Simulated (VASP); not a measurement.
# Ca3PbO (Pm-3m) in VASP: notebook

Runs on Ca3PbO. Level: r2SCAN. Tasks: single point.

All numbers are computed with VASP 6.6.1; they aren't measurements. Logs are shortened: lines on timing, memory, paths and dates and some standing lists are left out, and cuts for length are marked.

### 1 The cell of the first run

It takes space group Pm-3m (No. 221, cubic). The conventional cell has a = 4.847 Å, b = 4.847 Å, c = 4.847 Å, α = 90.00°, β = 90.00°, γ = 90.00°. Within 3.2 Å of Ca (site symmetry 4/mmm) lie 2 O at 2.42 Å. Within 4.5 Å of Pb (site symmetry m-3m) lie 12 Ca at 3.43 Å and 8 O at 4.20 Å. O (site symmetry m-3m) has 6 Ca at 2.42 Å within 3.2 Å.

### 2 Single point, r2SCAN

The input, POSCAR:

```
Ca3PbO
1.0
    4.8470000000      0.0000000000      0.0000000000
    0.0000000000      4.8470000000      0.0000000000
    0.0000000000      0.0000000000      4.8470000000
Ca Pb O
3 1 1
Direct
    0.0000000000      0.5000000000      0.5000000000
    0.5000000000      0.0000000000      0.5000000000
    0.5000000000      0.5000000000      0.0000000000
    0.0000000000      0.0000000000      0.0000000000
    0.5000000000      0.5000000000      0.5000000000
```

The input, INCAR.step1:

```
SYSTEM = Ca3PbO
PREC     = Accurate       ! precision mode
ENCUT    = 520            ! plane-wave cutoff, eV
ISMEAR   = 1              ! smearing method
SIGMA    = 0.2            ! smearing width, eV
LREAL    = .FALSE.        ! projectors in reciprocal space
LASPH    = .TRUE.         ! aspherical terms in the spheres
NELM     = 80             ! most SCF steps
NBANDS   = 33             ! bands
GGA      = PE             ! functional
ALGO     = Normal         ! electronic algorithm
EDIFF    = 1E-4           ! SCF threshold, eV
LWAVE    = .TRUE.         ! write WAVECAR
LCHARG   = .FALSE.        ! write CHGCAR
```

The input, INCAR.step2:

```
SYSTEM = Ca3PbO
PREC     = Accurate       ! precision mode
ENCUT    = 520            ! plane-wave cutoff, eV
EDIFF    = 1E-6           ! SCF threshold, eV
ISMEAR   = 1              ! smearing method
SIGMA    = 0.2            ! smearing width, eV
LREAL    = .FALSE.        ! projectors in reciprocal space
LASPH    = .TRUE.         ! aspherical terms in the spheres
NELM     = 80             ! most SCF steps
ALGO     = Normal         ! electronic algorithm
ISIF     = 2              ! what is computed and relaxed
LWAVE    = .FALSE.        ! write WAVECAR
LCHARG   = .TRUE.         ! write CHGCAR
METAGGA  = R2SCAN         ! meta-GGA
LMIXTAU  = .TRUE.       
LELF     = .TRUE.         ! ELF
LVHAR    = .TRUE.       
NBANDS   = 33             ! bands
ISTART   = 1
```

The input, KPOINTS:

```
regular mesh
0
G
  5 5 5
  0 0 0
```

Potentials or basis: VASP PAW PBE potentials, release 64 (Ca_sv, Pb_d, O).

On the command line:

```
> cat potpaw_PBE.64/Ca_sv/POTCAR potpaw_PBE.64/Pb_d/POTCAR potpaw_PBE.64/O/POTCAR > POTCAR
> cp INCAR.step1 INCAR
> mpirun -np 1 vasp_std > vasp.out
> cp INCAR.step2 INCAR
> mpirun -np 1 vasp_std > vasp.out
```

OUTCAR:

```text
SYSTEM = Ca3PbO
   PREC = Accurate
   ENCUT = 520
   EDIFF = 1E-6
   ISMEAR = 1
   LREAL = .FALSE.
   LASPH = .TRUE.
   NELM = 80
   ISIF = 2
   METAGGA = R2SCAN
   ISTART = 1

 ion  position               nearest neighbor table
   1  0.000  0.500  0.500-   5 2.42   5 2.42   4 3.43   4 3.43   4 3.43   4 3.43
   2  0.500  0.000  0.500-   5 2.42   5 2.42   4 3.43   4 3.43   4 3.43   4 3.43
   3  0.500  0.500  0.000-   5 2.42   5 2.42   4 3.43   4 3.43   4 3.43   4 3.43
   4  0.000  0.000  0.000-   1 3.43   2 3.43   3 3.43   1 3.43   2 3.43   1 3.43   3 3.43   1 3.43
                             2 3.43   3 3.43   2 3.43   3 3.43
   5  0.500  0.500  0.500-   1 2.42   2 2.42   3 2.42   3 2.42   2 2.42   1 2.42

  LATTYP: Found a simple cubic cell.
 ALAT       =     4.8470000000

  Lattice vectors:

 A1 = (   4.8470000000,   0.0000000000,   0.0000000000)
 A2 = (   0.0000000000,   4.8470000000,   0.0000000000)
 A3 = (   0.0000000000,   0.0000000000,   4.8470000000)

Analysis of symmetry for initial positions (statically):
=====================================================================
 Subroutine PRICEL returns:
 Original cell was already a primitive cell.

 Routine SETGRP: Setting up the symmetry group for a
 simple cubic supercell.

 Subroutine GETGRP returns: Found 48 space group operations
 (whereof 48 operations were pure point group operations)
 out of a pool of 48 trial point group operations.

The static configuration has the point symmetry O_h .

Analysis of symmetry for dynamics (positions and initial velocities):
=====================================================================
 Subroutine PRICEL returns:
 Original cell was already a primitive cell.

 Routine SETGRP: Setting up the symmetry group for a
 simple cubic supercell.

 Subroutine GETGRP returns: Found 48 space group operations
 (whereof 48 operations were pure point group operations)
 out of a pool of 48 trial point group operations.

The dynamic configuration has the point symmetry O_h .

 Subroutine INISYM returns: Found 48 space group operations
 (whereof 48 operations are pure point group operations),
 and found     1 'primitive' translations

----------------------------------------------------------------------------------------

                                     Primitive cell

  volume of cell :     113.8726

  direct lattice vectors                    reciprocal lattice vectors
     4.847000000  0.000000000  0.000000000     0.206313183  0.000000000  0.000000000
     0.000000000  4.847000000  0.000000000     0.000000000  0.206313183  0.000000000
     0.000000000  0.000000000  4.847000000     0.000000000  0.000000000  0.206313183

  length of vectors
     4.847000000  4.847000000  4.847000000     0.206313183  0.206313183  0.206313183

  position of ions in fractional coordinates (direct lattice)
     0.000000000  0.500000000  0.500000000
     0.500000000  0.000000000  0.500000000
     0.500000000  0.500000000  0.000000000
     0.000000000  0.000000000  0.000000000
     0.500000000  0.500000000  0.500000000

  ion indices of the primitive-cell ions
   primitive index   ion index
                 1           1
                 2           2
                 3           3
                 4           4
                 5           5

----------------------------------------------------------------------------------------

 KPOINTS: regular mesh

Automatic generation of k-mesh.
 Grid dimensions read from file:
 generate k-points for:    5    5    5

 Generating k-lattice:

  Cartesian coordinates                     Fractional coordinates (reciprocal lattice)
     0.041262637  0.000000000  0.000000000     0.200000000  0.000000000  0.000000000
     0.000000000  0.041262637  0.000000000     0.000000000  0.200000000  0.000000000
     0.000000000  0.000000000  0.041262637     0.000000000  0.000000000  0.200000000

  Length of vectors
     0.041262637  0.041262637  0.041262637

  Shift w.r.t. Gamma in fractional coordinates (k-lattice)
     0.000000000  0.000000000  0.000000000

 Subroutine IBZKPT returns following result:
 ===========================================

 Found     10 irreducible k-points:

 Following reciprocal coordinates:
            Coordinates               Weight
  0.000000  0.000000  0.000000      1.000000
  0.200000  0.000000  0.000000      6.000000
  0.400000  0.000000  0.000000      6.000000
  0.200000  0.200000  0.000000     12.000000
  0.400000  0.200000  0.000000     24.000000
  0.400000  0.400000  0.000000     12.000000
  0.200000  0.200000  0.200000      8.000000
  0.400000  0.200000  0.200000     24.000000
  0.400000  0.400000  0.200000     24.000000
  0.400000  0.400000  0.400000      8.000000
   k-points           NKPTS =     10   k-points in BZ     NKDIM =     10   number of bands    NBANDS=     33
   number of dos      NEDOS =    301   number of ions     NIONS =      5
   total plane-waves  NPLWV =  46656
   dimension x,y,z NGX =    36 NGY =   36 NGZ =   36
   dimension x,y,z NGXF=    72 NGYF=   72 NGZF=   72
   ions per type =               3   1   1
   NGX,Y,Z   is equivalent  to a cutoff of  12.35, 12.35, 12.35 a.u.
   NGXF,Y,Z  is equivalent  to a cutoff of  24.70, 24.70, 24.70 a.u.
 SYSTEM =  Ca3PbO
   PREC   = accura    normal or accurate (medium, high low for compatibility)
   ISTART =      1    job   : 0-new  1-cont  2-samecut
   ICHARG =      0    charge: 1-file 2-atom 10-const
   ISPIN  =      1    spin polarized calculation?
   LNONCOLLINEAR =      F non collinear calculations
   LSORBIT =      F    spin-orbit coupling
   LASPH  =      T    aspherical Exc in radial PAW
   ENCUT  =  520.0 eV  38.22 Ry    6.18 a.u.   9.01  9.01  9.01*2*pi/ulx,y,z
   NELM   =     80;   NELMIN=  2; NELMDL=  0     # of ELM steps
   EDIFF  = 0.1E-05   stopping-criterion for ELM
   LREAL  =      F    real-space projection
   EDIFFG = 0.1E-04   stopping-criterion for IOM
   NSW    =      0    number of steps for IOM
   IBRION =     -1    ionic relax: 0-MD 1-quasi-New 2-CG
   NFREE  =      0    steps in history (QN), initial steepest desc. (CG)
   ISIF   =      2    stress and relaxation
   ISYM   =      2    0-nonsym 1-usesym 2-fastsym
   POTIM  = 0.5000    time-step for ionic-motion
   TEBEG  =    0.0;   TEEND  =   0.0 temperature during run
   PSTRESS=    0.0 pullay stress
   NELECT =      50.0000    total number of electrons
   NUPDOWN=      -1.0000    fix difference up-down
   EMIN   =  10.00;   EMAX   =-10.00  energy-range for DOS
   EFERMI =   0.00;   METHOD = LEGACY
   ISMEAR =     1;   SIGMA  =   0.20  broadening in eV -4-tet -1-fermi 0-gaus
   EFERMI_NEDOS =   21; number of points for ismear=-14 and -15
   IALGO  =     38    algorithm
   IMIX   =      4    mixing-type and parameters
     AMIX     =   0.40;   BMIX     =  1.00
     AMIX_MAG =   1.60;   BMIX_MAG =  1.00
  volume/ion in A,a.u.               =      22.77       153.69
  Fermi-wavevector in a.u.,A,eV,Ry     =   1.244300  2.351386 21.065667  1.548283
  Thomas-Fermi vector in A             =   2.378573
   LORBIT       =      0    0 simple, 1 ext, 2 COOP (PROOUT), +10 PAW based schemes
   METAGGA = R2SCAN    functional components
   LHFCALC =     F    Hartree Fock is set to
   AEXX    =    0.0000 exact exchange contribution
   IVDW    =     0    specifies the selected vdW correction
   LEPSILON=     F    determine dielectric tensor
   LRPA    =     F    only Hartree local field effects (RPA)
 non-spin polarized calculation
 Methfessel and Paxton  Order N= 1 SIGMA  =   0.20
  energy-cutoff  :      520.00
  volume of cell :      113.87
 maximum number of plane-waves:      3084
   NGX = 19   NGY = 19   NGZ = 19

 number of electron      50.0000002 magnetization

 Free energy of the ion-electron system (eV)
  ---------------------------------------------------
  ext. energy  EPLUGINS =         0.00000000
  ---------------------------------------------------
  free energy    TOTEN  =       -92.15004922 eV

  energy without entropy =      -92.14978321  energy(sigma->0) =      -92.14996055

 E-fermi :   5.3956     XC(G=0): -10.2909

 val. band max:        5.2795305365   @ k =   0.0000   0.0000   0.0000
 cond. band min:       5.4817763903   @ k =   0.0000   0.0000   0.0000
 fundamental gap:      0.2022458538
 Fermi energy:         5.3955538645

 k-point     1 :       0.0000    0.0000    0.0000
  band No.  band energies     occupation
      1     -38.0341      2.00000
      2     -37.9548      2.00000
      3     -37.9548      2.00000
      4     -18.3560      2.00000
      5     -18.3560      2.00000
      6     -18.3560      2.00000
[... 25 lines left out ...]
     32       9.1104     -0.00000
     33       9.1104     -0.00000

 k-point     2 :       0.2000    0.0000    0.0000
  band No.  band energies     occupation
      1     -38.0273      2.00000
      2     -37.9613      2.00000
      3     -37.9548      2.00000
      4     -18.3585      2.00000
      5     -18.3370      2.00000
      6     -18.3370      2.00000
[... 25 lines left out ...]
     32       8.8431     -0.00000
     33       9.3425     -0.00000

 k-point     3 :       0.4000    0.0000    0.0000
  band No.  band energies     occupation
      1     -38.0118      2.00000
      2     -37.9763      2.00000
      3     -37.9546      2.00000
      4     -18.3589      2.00000
      5     -18.2978      2.00000
      6     -18.2978      2.00000
[... 25 lines left out ...]
     32       8.3752     -0.00000
     33       9.2445     -0.00000

 k-point     4 :       0.2000    0.2000    0.0000
  band No.  band energies     occupation
      1     -38.0211      2.00000
      2     -37.9636      2.00000
      3     -37.9582      2.00000
      4     -18.4321      2.00000
      5     -18.3173      2.00000
      6     -18.2735      2.00000
[... 169 lines left out ...]
     32       9.0842     -0.00000
     33       9.2777     -0.00000

 k-point     9 :       0.4000    0.4000    0.2000
  band No.  band energies     occupation
      1     -37.9911      2.00000
      2     -37.9777      2.00000
      3     -37.9723      2.00000
      4     -18.7545      2.00000
      5     -18.3113      2.00000
      6     -18.2564      2.00000
[... 25 lines left out ...]
     32       8.7275     -0.00000
     33       9.1057     -0.00000

 k-point    10 :       0.4000    0.4000    0.4000
  band No.  band energies     occupation
      1     -37.9851      2.00000
      2     -37.9776      2.00000
      3     -37.9776      2.00000
      4     -18.8951      2.00000
      5     -18.3113      2.00000
      6     -18.3057      2.00000
[... 25 lines left out ...]
     32       8.8662     -0.00000
     33       9.5124      0.00000

------------------------ aborting loop because EDIFF is reached ----------------------------------------

  FORCE on cell =-STRESS in cart. coord.  units (eV):
  Direction    XX          YY          ZZ          XY          YZ          ZX
  --------------------------------------------------------------------------------------
  -------------------------------------------------------------------------------------
  Total       -0.0317590     -0.0317590     -0.0317590      0.0000000     -0.0000000      0.0000000
  in kB       -0.4468462     -0.4468462     -0.4468462      0.0000000     -0.0000000      0.0000000
  external PRESSURE =      -0.4468462 kB  Pullay stress =       0.0000000 kB

 VOLUME and BASIS-vectors are now :
 -----------------------------------------------------------------------------
  energy-cutoff  :      520.00
  volume of cell :      113.87
      direct lattice vectors                 reciprocal lattice vectors
     4.847000000  0.000000000  0.000000000     0.206313183  0.000000000  0.000000000
     0.000000000  4.847000000  0.000000000     0.000000000  0.206313183  0.000000000
     0.000000000  0.000000000  4.847000000     0.000000000  0.000000000  0.206313183

 POSITION                                       TOTAL-FORCE (eV/Angst)
 -----------------------------------------------------------------------------------
      0.00000      2.42350      2.42350         0.000000      0.000000      0.000000
      2.42350      0.00000      2.42350         0.000000      0.000000      0.000000
      2.42350      2.42350      0.00000         0.000000      0.000000      0.000000
      0.00000      0.00000      0.00000         0.000000      0.000000      0.000000
      2.42350      2.42350      2.42350         0.000000      0.000000      0.000000
 -----------------------------------------------------------------------------------
    total drift:                                0.000000      0.000000      0.000000

  FREE ENERGIE OF THE ION-ELECTRON SYSTEM (eV)
  ---------------------------------------------------
  free  energy   TOTEN  =       -92.1500492178 eV

  energy  without entropy=      -92.1497832147  energy(sigma->0) =      -92.14996055
```

Run time: 1.7 min. Hardware: 1 thread of Intel Xeon 6975P-C (Granite Rapids), shared host; peak memory 0.23 GiB.

What came out:

```
Free energy            : -92.1500 eV
Pressure               : 0.0 GPa
Band gap on the k mesh : 0.20 eV
```

Caveat: the PAW data sets were made with another functional, which shifts forces and pressure a little; spin-orbit coupling is left out, which moves the levels of the heavy elements; an odd mesh through Γ misses points on the zone boundary, where band edges can lie.

(Part 1 of 2 ends here.)
